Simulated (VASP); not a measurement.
# MnSi (P2_13) in VASP: a series of runs, part 2 of 2

VASP 6.6.1.

### Step 3. Single point, PBE, collinear spin, ferromagnetic start

This run uses another cell than the first one, of 9.64 Å³/atom.

Input file INCAR:

```
SYSTEM = MnSi
PREC = Accurate ; ENCUT = 520
EDIFF = 1E-6 ; ISMEAR = -1
SIGMA = 0.05 ; LREAL = .False.
LASPH = .True. ; NELM = 150
ALGO = Normal ; ISIF = 2
LWAVE = .False. ; LCHARG = .True.
ISPIN = 2 ; MAGMOM = 1.05 1.05 1.05 1.05 0 0 0 0
LORBIT = 11 ; LMAXMIX = 4
GGA = PE ; LELF = .True.
LVHAR = .True. ; NBANDS = 48
```

Input file KPOINTS:

```
regular mesh
0
Gamma
  9 9 9
  0 0 0
```

Input file POSCAR:

```
MnSi
1.0
    4.2568832600      0.0000000000      0.0000000000
    0.0000000000      4.2568832600      0.0000000000
    0.0000000000      0.0000000000      4.2568832600
Mn Si
4 4
Direct
    0.1380000000      0.1380000000      0.1380000000
    0.3620000000      0.8620000000      0.6380000000
    0.6380000000      0.3620000000      0.8620000000
    0.8620000000      0.6380000000      0.3620000000
    0.8460000000      0.8460000000      0.8460000000
    0.6540000000      0.1540000000      0.3460000000
    0.3460000000      0.6540000000      0.1540000000
    0.1540000000      0.3460000000      0.6540000000
```

Potentials or basis: VASP PAW PBE potentials, release 64 (Mn_pv, Si).

The run is started by

```bash
> cat potpaw_PBE.64/Mn_pv/POTCAR potpaw_PBE.64/Si/POTCAR > POTCAR
> mpirun -np 1 vasp_std > vasp.out
```

OUTCAR:

```text
SYSTEM = MnSi
   PREC = Accurate
   ENCUT = 520
   EDIFF = 1E-6
   ISMEAR = -1
   LREAL = .False.
   LASPH = .True.
   NELM = 150
   ISIF = 2
   ISPIN = 2
   LORBIT = 11
   GGA = PE

 ion  position               nearest neighbor table
   1  0.138  0.138  0.138-   5 2.15   6 2.24   7 2.24   8 2.24   7 2.37   8 2.37   6 2.37   3 2.61
                             4 2.61   2 2.61   2 2.61   4 2.61   3 2.61
   2  0.362  0.862  0.638-   6 2.15   5 2.24   7 2.24   8 2.24   7 2.37   8 2.37   5 2.37   1 2.61
                             1 2.61   3 2.61   3 2.61   4 2.61   4 2.61
   3  0.638  0.362  0.862-   7 2.15   6 2.24   5 2.24   8 2.24   8 2.37   6 2.37   5 2.37   1 2.61
                             4 2.61   2 2.61   2 2.61   4 2.61   1 2.61
   4  0.862  0.638  0.362-   8 2.15   6 2.24   7 2.24   5 2.24   6 2.37   5 2.37   7 2.37   1 2.61
                             3 2.61   2 2.61   1 2.61   2 2.61   3 2.61
   5  0.846  0.846  0.846-   1 2.15   2 2.24   3 2.24   4 2.24   3 2.37   4 2.37   2 2.37   6 2.63
                             7 2.63   8 2.63   6 2.63   8 2.63   7 2.63
   6  0.654  0.154  0.346-   2 2.15   1 2.24   3 2.24   4 2.24   3 2.37   4 2.37   1 2.37   8 2.63
                             5 2.63   5 2.63   7 2.63   7 2.63   8 2.63
   7  0.346  0.654  0.154-   3 2.15   2 2.24   1 2.24   4 2.24   4 2.37   2 2.37   1 2.37   8 2.63
                             5 2.63   8 2.63   6 2.63   6 2.63   5 2.63
   8  0.154  0.346  0.654-   4 2.15   2 2.24   3 2.24   1 2.24   2 2.37   1 2.37   3 2.37   7 2.63
                             5 2.63   7 2.63   5 2.63   6 2.63   6 2.63

  LATTYP: Found a simple cubic cell.
 ALAT       =     4.2568832600

  Lattice vectors:

 A1 = (   4.2568832600,   0.0000000000,   0.0000000000)
 A2 = (   0.0000000000,   4.2568832600,   0.0000000000)
 A3 = (   0.0000000000,   0.0000000000,   4.2568832600)

Analysis of symmetry for initial positions (statically):
=====================================================================
 Subroutine PRICEL returns:
 Original cell was already a primitive cell.

 Routine SETGRP: Setting up the symmetry group for a
 simple cubic supercell.

 Subroutine GETGRP returns: Found 12 space group operations
 (whereof  3 operations were pure point group operations)
 out of a pool of 48 trial point group operations.

The static configuration has the point symmetry C_3 .
 The point group associated with its full space group is T   .

Analysis of symmetry for dynamics (positions and initial velocities):
=====================================================================
 Subroutine PRICEL returns:
 Original cell was already a primitive cell.

 Routine SETGRP: Setting up the symmetry group for a
 simple cubic supercell.

 Subroutine GETGRP returns: Found 12 space group operations
 (whereof  3 operations were pure point group operations)
 out of a pool of 48 trial point group operations.

The dynamic configuration has the point symmetry C_3 .
 The point group associated with its full space group is T   .

Analysis of structural, dynamic, and magnetic symmetry:
=====================================================================
 Subroutine PRICEL returns:
 Original cell was already a primitive cell.

 Routine SETGRP: Setting up the symmetry group for a
 simple cubic supercell.

 Subroutine GETGRP returns: Found 12 space group operations
 (whereof  3 operations were pure point group operations)
 out of a pool of 48 trial point group operations.

The overall configuration has the point symmetry C_3 .
 The point group associated with its full space group is T   .

 Subroutine INISYM returns: Found 12 space group operations
 (whereof  3 operations are pure point group operations),
 and found     1 'primitive' translations

[... 124 lines left out ...]
   IMIX   =      4    mixing-type and parameters
     AMIX     =   0.40;   BMIX     =  1.00
     AMIX_MAG =   1.60;   BMIX_MAG =  1.00
  volume/ion in A,a.u.               =       9.64        65.07
  Fermi-wavevector in a.u.,A,eV,Ry     =   1.569710  2.966322 33.524608  2.463989
  Thomas-Fermi vector in A             =   2.671552
   LORBIT       =     11    0 simple, 1 ext, 2 COOP (PROOUT), +10 PAW based schemes
   GGA     = PE    functional components
   LHFCALC =     F    Hartree Fock is set to
   AEXX    =    0.0000 exact exchange contribution
   IVDW    =     0    specifies the selected vdW correction
   LEPSILON=     F    determine dielectric tensor
   LRPA    =     F    only Hartree local field effects (RPA)
 spin polarized calculation
  energy-cutoff  :      520.00
  volume of cell :       77.14
 maximum number of plane-waves:      2103
   NGX = 15   NGY = 15   NGZ = 15

 number of electron      68.0000043 magnetization       2.0144181

 Free energy of the ion-electron system (eV)
  ---------------------------------------------------
  ext. energy  EPLUGINS =         0.00000000
  ---------------------------------------------------
  free energy    TOTEN  =       -59.28312467 eV

  energy without entropy =      -59.22632609  energy(sigma->0) =      -59.25472538

 E-fermi :  13.7040     XC(G=0): -13.7549

 val. band max:       13.7026444758   @ k =  -0.2222   0.3333   0.1111
 cond. band min:      13.7080237361   @ k =  -0.2222   0.4444   0.1111
 fundamental gap:      0.0053792603
 Fermi energy:        13.7040287723

 spin component 1

 k-point     1 :       0.0000    0.0000    0.0000
  band No.  band energies     occupation
      1     -34.4233      1.00000
      2     -34.4233      1.00000
      3     -34.4233      1.00000
      4     -34.3196      1.00000
      5     -34.3196      1.00000
      6     -34.3196      1.00000
[... 1165 lines left out ...]
     45      19.1550      0.00000
     46      19.7833      0.00000

 [... further k-points ...]

 spin component 2

 k-point     1 :       0.0000    0.0000    0.0000
  band No.  band energies     occupation
      1     -33.8866      1.00000
      2     -33.8866      1.00000
      3     -33.8866      1.00000
      4     -33.8003      1.00000
      5     -33.8003      1.00000
      6     -33.8003      1.00000
[... 1165 lines left out ...]
     45      19.3295      0.00000
     46      19.9568      0.00000

 [... further k-points ...]

 [bands above 46 left out]

------------------------ aborting loop because EDIFF is reached ----------------------------------------

  FORCE on cell =-STRESS in cart. coord.  units (eV):
  Direction    XX          YY          ZZ          XY          YZ          ZX
  --------------------------------------------------------------------------------------
  -------------------------------------------------------------------------------------
  Total       25.9375949     25.9375949     25.9375949      0.0000000      0.0000000      0.0000000
  in kB      538.7224390    538.7224390    538.7224390      0.0000000      0.0000000      0.0000000
  external PRESSURE =     538.7224390 kB  Pullay stress =       0.0000000 kB

 VOLUME and BASIS-vectors are now :
 -----------------------------------------------------------------------------
  energy-cutoff  :      520.00
  volume of cell :       77.14
      direct lattice vectors                 reciprocal lattice vectors
     4.256883260  0.000000000  0.000000000     0.234913654  0.000000000  0.000000000
     0.000000000  4.256883260  0.000000000     0.000000000  0.234913654  0.000000000
     0.000000000  0.000000000  4.256883260     0.000000000  0.000000000  0.234913654

 POSITION                                       TOTAL-FORCE (eV/Angst)
 -----------------------------------------------------------------------------------
      0.58745      0.58745      0.58745         0.344509      0.344509      0.344509
      1.54099      3.66943      2.71589        -0.344509     -0.344509      0.344509
      2.71589      1.54099      3.66943         0.344509     -0.344509     -0.344509
      3.66943      2.71589      1.54099        -0.344509      0.344509     -0.344509
      3.60132      3.60132      3.60132         0.060611      0.060611      0.060611
      2.78400      0.65556      1.47288        -0.060611     -0.060611      0.060611
      1.47288      2.78400      0.65556         0.060611     -0.060611     -0.060611
      0.65556      1.47288      2.78400        -0.060611      0.060611     -0.060611
 -----------------------------------------------------------------------------------
    total drift:                               -0.000002     -0.000003     -0.000000

  FREE ENERGIE OF THE ION-ELECTRON SYSTEM (eV)
  ---------------------------------------------------
  free  energy   TOTEN  =       -59.2831246734 eV

  energy  without entropy=      -59.2263260912  energy(sigma->0) =      -59.25472538

 total charge

# of ion       s       p       d       tot
------------------------------------------
    1        0.403   6.523   5.512  12.438
    2        0.403   6.523   5.512  12.438
    3        0.403   6.523   5.512  12.438
    4        0.403   6.523   5.512  12.438
    5        0.758   1.035   0.000   1.793
    6        0.758   1.035   0.000   1.793
    7        0.758   1.035   0.000   1.793
    8        0.758   1.035   0.000   1.793
--------------------------------------------------
tot          4.642  30.232  22.049  56.924

 magnetization (x)

# of ion       s       p       d       tot
------------------------------------------
    1        0.000   0.004   0.517   0.521
    2        0.000   0.004   0.517   0.521
    3        0.000   0.004   0.517   0.521
    4        0.000   0.004   0.517   0.521
    5       -0.006  -0.014   0.000  -0.020
    6       -0.006  -0.014   0.000  -0.020
    7       -0.006  -0.014   0.000  -0.020
    8       -0.006  -0.014   0.000  -0.020
--------------------------------------------------
tot         -0.021  -0.041   2.069   2.007
```

It took 2.1 min on 1 thread of Intel Xeon 6975P-C (Granite Rapids), shared host; peak memory 0.35 GiB.

Results:

```
Free energy                                           : -59.2831 eV
Pressure                                              : 53.9 GPa
Largest force                                         : 0.597 eV/Å
Band gap on the k mesh                                : zero (filled and empty bands overlap)
Net moment                                            : 2.01 μB per cell
Site moments                                          : Mn +0.52; Si -0.02 μB
Valence electrons inside the program's atomic spheres : Mn 12.44; Si 1.79
```

Forces on the atoms (eV/Å):
```
Mn   0.345  0.345  0.345
Mn  -0.345 -0.345  0.345
Mn   0.345 -0.345 -0.345
Mn  -0.345  0.345 -0.345
Si   0.061  0.061  0.061
Si  -0.061 -0.061  0.061
Si   0.061 -0.061 -0.061
Si  -0.061  0.061 -0.061
```

Caveat: the cell stands under pressure.
